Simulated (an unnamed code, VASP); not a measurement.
# Cross-check of Ga2O3 (partly crystallised Ga2O3) between VASP and the unnamed code

Aim: how closely do two programs agree when they are given the same cell, functional and k mesh? Of the first pair: The structure shown is the start of the unnamed-code relaxation below; VASP solves that cell, so the two are compared at the walk's first step.

Calculated with the unnamed code; plane waves, with VASP 6.6.1 beside it; PBE.

## Step 1: The structure

The cell holds 80 atoms: 32 Ga and 48 O. Its edges and angles: a = 9.332 Å, b = 9.332 Å, c = 9.332 Å, α = 90.0°, β = 90.0°, γ = 90.0°. As first built, before any earlier steps moved the atoms or strained the cell (in the runner's words): 80 atoms (32 Fe, 48 O) placed at random at 4.44 g/cm^3, melted at 5000 K for 10 ps at fixed volume with the Morse and Coulomb pair potential with partial charges (Pedone, Malavasi, Menziani, Cormack and Segre, J. Phys. Chem. B 110, 11780 (2006)). Quenched from 5000 K to 300 K at 20 K/ps and fixed volume, held 10 ps at zero pressure, then minimised at fixed cell. Then Fe was replaced by Ga and the cell scaled by 1.003 (the potential has no terms for the new elements, so the cell is a start for a DFT relaxation). The cell carries charge +1.

## Step 2: unnamed code: relaxation, PBE

The unnamed code runs on its PAW soft_1 files.

The two programs are compared at the cell with which this relaxation starts, whose forces are those of its first step.

input.yaml

```yaml
crystal:
  lattice:
    - [9.33223, 0.0, 0.0]
    - [0.0, 9.33223, 0.0]
    - [0.0, 0.0, 9.33223]
  atoms:
    - { symbol: Ga, position: [0.78448, 0.8997, 0.32877] }
    - { symbol: Ga, position: [0.62178, 0.61306, 0.28431] }
    - { symbol: Ga, position: [0.79076, 0.80732, 0.01068] }
    - { symbol: Ga, position: [0.78696, 0.10831, 0.81568] }
    - { symbol: Ga, position: [0.27737, 0.1377, 0.55725] }
    - { symbol: Ga, position: [0.28066, 0.10484, 0.07831] }
    - { symbol: Ga, position: [0.42686, 0.80323, 0.01689] }
    - { symbol: Ga, position: [0.09113, 0.9026, 0.83529] }
    - { symbol: Ga, position: [0.94302, 0.6187, 0.30288] }
    - { symbol: Ga, position: [0.0744, 0.62271, 0.02734] }
    - { symbol: Ga, position: [0.27322, 0.60129, 0.80326] }
    - { symbol: Ga, position: [0.61431, 0.61456, 0.81892] }
    - { symbol: Ga, position: [0.61089, 0.12984, 0.54432] }
    - { symbol: Ga, position: [0.2996, 0.84499, 0.60775] }
    - { symbol: Ga, position: [0.44153, 0.33889, 0.30922] }
    - { symbol: Ga, position: [0.45254, 0.90006, 0.32082] }
    - { symbol: Ga, position: [0.61836, 0.11103, 0.08791] }
    - { symbol: Ga, position: [0.12025, 0.89763, 0.31965] }
    - { symbol: Ga, position: [0.80227, 0.42197, 0.71005] }
    - { symbol: Ga, position: [0.95331, 0.1097, 0.08845] }
    - { symbol: Ga, position: [0.4514, 0.11759, 0.81598] }
    - { symbol: Ga, position: [0.12671, 0.3492, 0.27812] }
    - { symbol: Ga, position: [0.61429, 0.83249, 0.61779] }
    - { symbol: Ga, position: [0.45919, 0.4373, 0.58847] }
    - { symbol: Ga, position: [0.28793, 0.62002, 0.30019] }
    - { symbol: Ga, position: [0.10804, 0.41948, 0.56515] }
    - { symbol: Ga, position: [0.95922, 0.11139, 0.5569] }
    - { symbol: Ga, position: [0.11623, 0.28055, 0.87649] }
    - { symbol: Ga, position: [0.93852, 0.72363, 0.62618] }
    - { symbol: Ga, position: [0.79537, 0.39729, 0.04847] }
    - { symbol: Ga, position: [0.43853, 0.38939, 0.02539] }
    - { symbol: Ga, position: [0.79092, 0.3171, 0.35505] }
    - { symbol: O, position: [0.44382, 0.5257, 0.88448] }
    - { symbol: O, position: [0.60524, 0.27888, 0.4133] }
    - { symbol: O, position: [0.12987, 0.75993, 0.69252] }
    - { symbol: O, position: [0.28424, 0.96916, 0.22146] }
    - { symbol: O, position: [0.61575, 0.21972, 0.91323] }
    - { symbol: O, position: [0.93864, 0.99481, 0.72582] }
    - { symbol: O, position: [0.955, 0.52205, 0.63849] }
    - { symbol: O, position: [0.2757, 0.28148, 0.41273] }
    - { symbol: O, position: [0.443, 0.99971, 0.98637] }
    - { symbol: O, position: [0.97553, 0.27903, 0.42081] }
    - { symbol: O, position: [0.25161, 0.74991, 0.94068] }
    - { symbol: O, position: [0.91765, 0.25474, 0.92183] }
    - { symbol: O, position: [0.76336, 0.74646, 0.71227] }
    - { symbol: O, position: [0.11492, 0.2471, 0.67024] }
    - { symbol: O, position: [0.11572, 0.51952, 0.38865] }
    - { symbol: O, position: [0.62928, 0.50302, 0.65042] }
    - { symbol: O, position: [0.31513, 0.24947, 0.91849] }
    - { symbol: O, position: [0.78441, 0.72905, 0.19598] }
    - { symbol: O, position: [0.45007, 0.74157, 0.69205] }
    - { symbol: O, position: [0.78168, 0.51495, 0.37454] }
    - { symbol: O, position: [0.78368, 0.04481, 0.46758] }
    - { symbol: O, position: [0.28219, 0.78467, 0.421] }
    - { symbol: O, position: [0.13336, 0.48559, 0.89483] }
    - { symbol: O, position: [0.45079, 0.21787, 0.15406] }
    - { symbol: O, position: [0.12564, 0.01892, 0.48526] }
    - { symbol: O, position: [0.11729, 0.22465, 0.13502] }
    - { symbol: O, position: [0.95398, 0.97066, 0.23075] }
    - { symbol: O, position: [0.6089, 0.45965, 0.13684] }
    - { symbol: O, position: [0.29927, 0.45275, 0.1762] }
    - { symbol: O, position: [0.78943, 0.23059, 0.17089] }
    - { symbol: O, position: [0.45861, 0.52344, 0.39894] }
    - { symbol: O, position: [0.94373, 0.77873, 0.43407] }
    - { symbol: O, position: [0.44449, 0.01195, 0.48825] }
    - { symbol: O, position: [0.27896, 0.50435, 0.63173] }
    - { symbol: O, position: [0.7751, 0.50837, 0.88807] }
    - { symbol: O, position: [0.11762, 0.71169, 0.20517] }
    - { symbol: O, position: [0.6092, 0.7625, 0.94898] }
    - { symbol: O, position: [0.95967, 0.48633, 0.13953] }
    - { symbol: O, position: [0.78893, 0.00688, 0.99457] }
    - { symbol: O, position: [0.28831, 0.00854, 0.72603] }
    - { symbol: O, position: [0.44952, 0.72206, 0.20063] }
    - { symbol: O, position: [0.61663, 0.01376, 0.7172] }
    - { symbol: O, position: [0.11411, 0.04781, 0.96146] }
    - { symbol: O, position: [0.96535, 0.76239, 0.93341] }
    - { symbol: O, position: [0.6178, 0.97539, 0.22835] }
    - { symbol: O, position: [0.4479, 0.24139, 0.6445] }
    - { symbol: O, position: [0.62125, 0.78673, 0.42328] }
    - { symbol: O, position: [0.79121, 0.23623, 0.65197] }
total_charge: 1
kpoints:
  mp_grid: { grid: [1, 1, 1] }
hamiltonian:
  xc: pbe
  pseudopotentials: { kind: paw, paw: { folder: soft_1 } }
scf:
  occupations: { method: fermi_dirac, width: 0.01 }
  lower_state_search: "off"
output:
  forces: true
magnetization:
  spin_polarized: true
  initial_magnetization: 1
relax:
  f_tol: 0.05
  max_steps: 90
```

Command:

```bash
> dft run input.yaml --threads 4 --pin off --max-ram 8192MiB --backend cpu --events-out ev --progress --plain --runs-dir out
```

Numbers of over 12 decimals in the logs are rounded to 6 here.

The program printed:

```text
Engine: dft, aarch64-unknown-linux-gnu
Pseudopotentials: kind: paw
Pseudopotential: Ga, paw, valence charge 13, recommended cutoff 420 eV (normal), soft_1/Ga.paw
Pseudopotential: O, paw, valence charge 6, recommended cutoff 420 eV (normal), soft_1/O.paw
Functional definition: PBE
  parameter kappa = 0.804
  parameter beta = 0.066725
  exchange = pbe_x(kappa = kappa, mu = beta*pi^2/3)
  correlation = pbe_c(beta = beta)
Crystal: 80 atoms, lattice volume = 812.749 Å³
Basis set: ecut = 420 eV, 15895 PW (Γ), exchange–correlation on 128×128×128 points (8 copies of the dense FFT grid, shifted against one another)
Bands: 432, of which v1, the nominal top of the filled ones, is band 352 counted from 1 (351 counted from 0)
Symmetry: 1 space group operations
Space group: P1 (ITA 1), of the structure as read, at distance tolerance 9.3e-5 Å
Magnetic group: BNS 1.1 (UNI 1), of the structure as read, at distance tolerance 9.3e-5 Å
k-points: 1
Non-local potential: Ga, projectors of the file, l = 0: 2, l = 1: 2, l = 2: 3, l = 3: 1
Non-local potential: O, projectors of the file, l = 0: 2, l = 1: 2, l = 2: 1
PAW form: soft (Blöchl's): semilocal exchange-correlation on the pseudo side does not see the compensation charge
PAW one-centre angular grid: Ga, 590 points (default); XC on 64 Gauss nodes
PAW one-centre angular grid: O, 110 points (default); XC on 64 Gauss nodes
Initial density: superposition of atomic densities (chi_scale 0.1, normalization cell, long waves kept (reshape's long-wave potential 0.11 eV rms))
Starting moments: Σ|m| = 1 μB on 80 of 80 sites
Initial wavefunctions: pseudopotential atomic-orbital guess
Functional: x = pbe(κ = 0.804, μ = 0.219515), c = pbe(β = 0.066725)
SCF iter   1: F=—  HF=-148343.802624 eV  |F-HF|=—  |Δ(HF+E_count)|=         —  Δρ=6.57e-2 (↑6.36e-2 ↓6.57e-2)  dr2=6.53e1  dr2_m=2.51e-1  M=1.000 μB ∫|m|=1.053 μB  β_m=1.00  ethr=3.10e-3  ⟨swp⟩=5.0  Hψ=2694  notcnv=0  defer=60
preconditioner: auto → Resta (q_TF=auto, 2.663 Å⁻¹)  ε∞=4.3  [insulator: Δε(μ)=0.150 eV  Ē_g=18.920 eV  σ=0.010 eV  W_gap=1.00  n_scr=250 (ndim 8)  ℏωp=34.5 eV  f_vac=0.001  D(μ)=0.11/eV (n_scr^D=0)  ε∞_Penn≈4.3]
spin=Collinear: Resta preconditioning applied to the charge; magnetization (m = ρ↑ − ρ↓) channel mixes plain (no charge-response kernel on spin).
SCF iter   2: F=—  HF=-148331.324135 eV  |F-HF|=—  |Δ(HF+E_count)|=         —  Δρ=4.32e-2 (↑4.20e-2 ↓4.32e-2)  dr2=2.80e1  dr2_m=1.82e-1  M=0.503 μB ∫|m|=0.669 μB  β_m=0.30  ethr=3.10e-3  ⟨swp⟩=3.0  Hψ=1692  notcnv=0  defer=148
Mixer restart at iter 2: flushing history
SCF iter   3: F=—  HF=-148326.436166 eV  |F-HF|=—  |Δ(HF+E_count)|=    4.89e0  Δρ=2.94e-2 (↑2.91e-2 ↓2.94e-2)  dr2=1.42e1  dr2_m=1.81e-2  M=0.999 μB ∫|m|=1.103 μB  β_m=0.30  ethr=3.10e-3  ⟨swp⟩=2.0  Hψ=728  notcnv=0  defer=148
SCF iter   4: F=—  HF=-148322.447334 eV  |F-HF|=—  |Δ(HF+E_count)|=    3.99e0  Δρ=1.65e-2 (↑1.11e-2 ↓1.65e-2)  dr2=4.72e0  dr2_m=1.71e-1  M=0.660 μB ∫|m|=0.825 μB  β_m=0.30  ethr=2.03e-3  ⟨swp⟩=3.0  Hψ=1352  notcnv=0  defer=148
SCF iter   5: F=—  HF=-148321.473581 eV  |F-HF|=—  |Δ(HF+E_count)|=   9.74e-1  Δρ=9.51e-3 (↑4.59e-3 ↓9.51e-3)  dr2=1.46e0  dr2_m=9.79e-2  M=0.914 μB ∫|m|=1.045 μB  β_m=0.30  ethr=6.72e-4  ⟨swp⟩=2.0  Hψ=1006  notcnv=0  defer=148
SCF iter   6: F=—  HF=-148321.380831 eV  |F-HF|=—  |Δ(HF+E_count)|=   9.27e-2  Δρ=4.94e-3 (↑3.05e-3 ↓4.94e-3)  dr2=3.67e-1  dr2_m=3.29e-2  M=0.982 μB ∫|m|=1.098 μB  β_m=0.30  ethr=2.08e-4  ⟨swp⟩=4.0  Hψ=1149  notcnv=0  defer=148
SCF iter   7: F=—  HF=-148321.492724 eV  |F-HF|=—  |Δ(HF+E_count)|=   1.12e-1  Δρ=7.09e-3 (↑2.56e-3 ↓7.09e-3)  dr2=8.05e-1  dr2_m=6.00e-2  M=0.999 μB ∫|m|=1.123 μB  β_m=0.30  ethr=5.22e-5  ⟨swp⟩=3.5  Hψ=1396  notcnv=0  defer=148
SCF iter   8: F=—  HF=-148321.519699 eV  |F-HF|=—  |Δ(HF+E_count)|=   2.70e-2  Δρ=3.57e-3 (↑1.76e-3 ↓3.57e-3)  dr2=1.43e-1  dr2_m=2.79e-2  M=0.998 μB ∫|m|=1.120 μB  β_m=0.30  ethr=5.22e-5  ⟨swp⟩=3.0  Hψ=1146  notcnv=0  defer=148
SCF iter   9: F=—  HF=-148321.542315 eV  |F-HF|=—  |Δ(HF+E_count)|=   2.26e-2  Δρ=1.86e-3 (↑8.99e-4 ↓1.86e-3)  dr2=7.07e-2  dr2_m=4.75e-3  M=0.999 μB ∫|m|=1.119 μB  β_m=0.30  ethr=2.03e-5  ⟨swp⟩=3.0  Hψ=785  notcnv=0  defer=148
Mixer restart at iter 9: flushing history
spin-set hold released at iteration 9 (site moments contracting): the magnetisation degrees of freedom join the quasi-Newton model from the next iteration; the mixer history was flushed
SCF iter  10: F=—  HF=-148321.550055 eV  |F-HF|=—  |Δ(HF+E_count)|=   7.74e-3  Δρ=3.89e-3 (↑6.23e-4 ↓3.89e-3)  dr2=2.08e-1  dr2_m=2.87e-2  M=0.999 μB ∫|m|=1.133 μB  β_m=0.15  ethr=1.01e-5  ⟨swp⟩=3.0  Hψ=941  notcnv=0  defer=148  recentre
SCF iter  11: F=—  HF=-148321.541532 eV  |F-HF|=—  |Δ(HF+E_count)|=   8.52e-3  Δρ=7.40e-4 (↑7.00e-4 ↓7.40e-4)  dr2=1.11e-2  dr2_m=1.41e-3  M=0.999 μB ∫|m|=1.120 μB  β_m=0.20  ethr=1.01e-5  ⟨swp⟩=3.0  Hψ=784  notcnv=0  defer=148
[...]
atom  43  O     -0.00488974     0.00124756     0.00195929
  atom  44  O     -0.00335678     0.01345096     0.00340737
  atom  45  O     -0.00068199     0.00729750     0.00381921
  atom  46  O     -0.00364986     0.01043003    -0.00519127
  atom  47  O      0.00445742    -0.00017950    -0.00276769
  atom  48  O      0.00593594     0.00923157     0.00948094
  atom  49  O      0.00654339     0.00191012    -0.00060150
  atom  50  O     -0.00157757    -0.00807874     0.00358224
  atom  51  O      0.00537175     0.00216689    -0.00001937
  atom  52  O      0.00272652     0.00656251     0.00181418
  atom  53  O     -0.00136008    -0.00427153     0.00241435
  atom  54  O      0.00187323    -0.00237609     0.00109240
  atom  55  O     -0.00212622     0.00197886    -0.00479022
  atom  56  O     -0.00283766     0.00264798     0.00059602
  atom  57  O      0.00284806    -0.00591014     0.01220130
  atom  58  O     -0.00360135     0.01678548     0.00175264
  atom  59  O     -0.00735508    -0.01087838     0.00287094
  atom  60  O      0.00461697     0.00076242    -0.00197853
  atom  61  O     -0.00248086    -0.00263305     0.00993529
  atom  62  O     -0.00264150    -0.00018412    -0.00212172
  atom  63  O     -0.00051458    -0.00596355    -0.00575719
  atom  64  O     -0.00404382    -0.00830665    -0.00469044
  atom  65  O     -0.00374039    -0.00219247     0.00635050
  atom  66  O      0.00034601    -0.00551114     0.00078124
[...]
atom  73  O     -0.00181038    -0.00689443     0.00231535
  atom  74  O     -0.00200363     0.00014844     0.01075477
  atom  75  O     -0.00699748     0.01725435    -0.00599763
  atom  76  O     -0.00021541    -0.00635768     0.00334088
  atom  77  O      0.00507715    -0.00063210    -0.00140458
  atom  78  O      0.00167533     0.00512423    -0.00111621
  atom  79  O      0.00025112    -0.01024447     0.00037632
  atom  80  O      0.00533546     0.00892202    -0.00466917
  max |Σ_I F_I| component: 2.53e-5 eV/Å
--- Relaxed structure (8 steps of the walk, 7 accepted, 0 SCFs on fresh bases) ---
  F+E_penalty+E_count = -148321.62477398 eV   max|allowed force component| = 2.513e-2 eV/Å
  atoms:
    - { symbol: Ga, position: [0.784227, 0.897096, 0.329859] }
    - { symbol: Ga, position: [0.620764, 0.612977, 0.283233] }
    - { symbol: Ga, position: [0.790962, 0.807087, 0.00939616] }
    - { symbol: Ga, position: [0.782831, 0.111287, 0.817910] }
    - { symbol: Ga, position: [0.277140, 0.137101, 0.557589] }
    - { symbol: Ga, position: [0.280320, 0.104889, 0.078437] }
    - { symbol: Ga, position: [0.427511, 0.802527, 0.014887] }
    - { symbol: Ga, position: [0.094251, 0.897166, 0.838206] }
    - { symbol: Ga, position: [0.943066, 0.618457, 0.301297] }
    - { symbol: Ga, position: [0.074143, 0.621364, 0.027729] }
    - { symbol: Ga, position: [0.272010, 0.599714, 0.802968] }
    - { symbol: Ga, position: [0.612662, 0.612345, 0.821237] }
    - { symbol: Ga, position: [0.610031, 0.130571, 0.545386] }
    - { symbol: Ga, position: [0.302926, 0.843599, 0.608303] }
    - { symbol: Ga, position: [0.438823, 0.337184, 0.311593] }
    - { symbol: Ga, position: [0.451301, 0.899363, 0.321501] }
    - { symbol: Ga, position: [0.618290, 0.112898, 0.089887] }
    - { symbol: Ga, position: [0.119324, 0.896386, 0.321474] }
    - { symbol: Ga, position: [0.804489, 0.422170, 0.710556] }
    - { symbol: Ga, position: [0.951357, 0.110376, 0.088289] }
    - { symbol: Ga, position: [0.450671, 0.118047, 0.816528] }
    - { symbol: Ga, position: [0.124037, 0.350359, 0.275397] }
    - { symbol: Ga, position: [0.617604, 0.832468, 0.617689] }
    - { symbol: Ga, position: [0.461560, 0.439120, 0.588635] }
    - { symbol: Ga, position: [0.287577, 0.619924, 0.299821] }
    - { symbol: Ga, position: [0.111681, 0.416997, 0.562546] }
    - { symbol: Ga, position: [0.959046, 0.115034, 0.557249] }
    - { symbol: Ga, position: [0.115544, 0.281094, 0.876750] }
    - { symbol: Ga, position: [0.944202, 0.717961, 0.621285] }
    - { symbol: Ga, position: [0.794539, 0.397705, 0.047514] }
    - { symbol: Ga, position: [0.436940, 0.389481, 0.026962] }
    - { symbol: Ga, position: [0.789684, 0.320732, 0.353833] }
    - { symbol: O, position: [0.442561, 0.525148, 0.885153] }
    - { symbol: O, position: [0.605495, 0.278146, 0.413055] }
    - { symbol: O, position: [0.131284, 0.759561, 0.691005] }
    - { symbol: O, position: [0.282621, 0.971359, 0.223738] }
    - { symbol: O, position: [0.615204, 0.220018, 0.913738] }
    - { symbol: O, position: [0.938886, 0.998708, 0.730378] }
    - { symbol: O, position: [0.958039, 0.518631, 0.637358] }
    - { symbol: O, position: [0.272020, 0.281926, 0.413820] }
    - { symbol: O, position: [0.442775, 0.999774, 0.988096] }
    - { symbol: O, position: [0.973553, 0.278610, 0.418768] }
    - { symbol: O, position: [0.251738, 0.750977, 0.938199] }
    - { symbol: O, position: [0.916427, 0.255491, 0.921054] }
    - { symbol: O, position: [0.771152, 0.749479, 0.709228] }
    - { symbol: O, position: [0.114012, 0.245625, 0.670460] }
    - { symbol: O, position: [0.115326, 0.519877, 0.387802] }
    - { symbol: O, position: [0.632416, 0.506727, 0.649895] }
    - { symbol: O, position: [0.314292, 0.248660, 0.918811] }
    - { symbol: O, position: [0.784106, 0.729611, 0.194625] }
    - { symbol: O, position: [0.453690, 0.739749, 0.690651] }
    - { symbol: O, position: [0.780964, 0.517443, 0.374793] }
    - { symbol: O, position: [0.783534, 0.038223, 0.474091] }
    - { symbol: O, position: [0.282731, 0.784699, 0.421065] }
    - { symbol: O, position: [0.132894, 0.485229, 0.895045] }
    - { symbol: O, position: [0.450195, 0.218505, 0.155016] }
[...]
- { symbol: O, position: [0.449428, 0.722936, 0.199189] }
    - { symbol: O, position: [0.615967, 0.013386, 0.718021] }
    - { symbol: O, position: [0.111978, 0.046035, 0.961337] }
    - { symbol: O, position: [0.965597, 0.761142, 0.933596] }
    - { symbol: O, position: [0.617752, 0.977825, 0.231895] }
    - { symbol: O, position: [0.448449, 0.242589, 0.644777] }
    - { symbol: O, position: [0.620802, 0.786261, 0.423031] }
    - { symbol: O, position: [0.790149, 0.236375, 0.651655] }
```

Run time: 2.9 min. Hardware: 4 threads of Arm Neoverse V2, shared host; peak memory 2 GiB.

The column dr2 measures how far the density is from self-consistency, as an energy; F and HF (Harris–Foulkes) agree once it is small.

(Continued in part 2 of 2.)

[Lines on the potential files, build, host, timing and source positions are cut from VASP's logs without a mark.]

[Logs are printed without paths, hosts, clocks, repeated set-up lines and the standing remarks that a program may print on its own settings, such as how far it seeks lower states.]

[Hosts, paths, dates, database ids (printed as entryN), source tags and the programs' standing remarks are cut or masked in the printed files.]

[VASP runs that did not converge can be left out without a line of their own.]
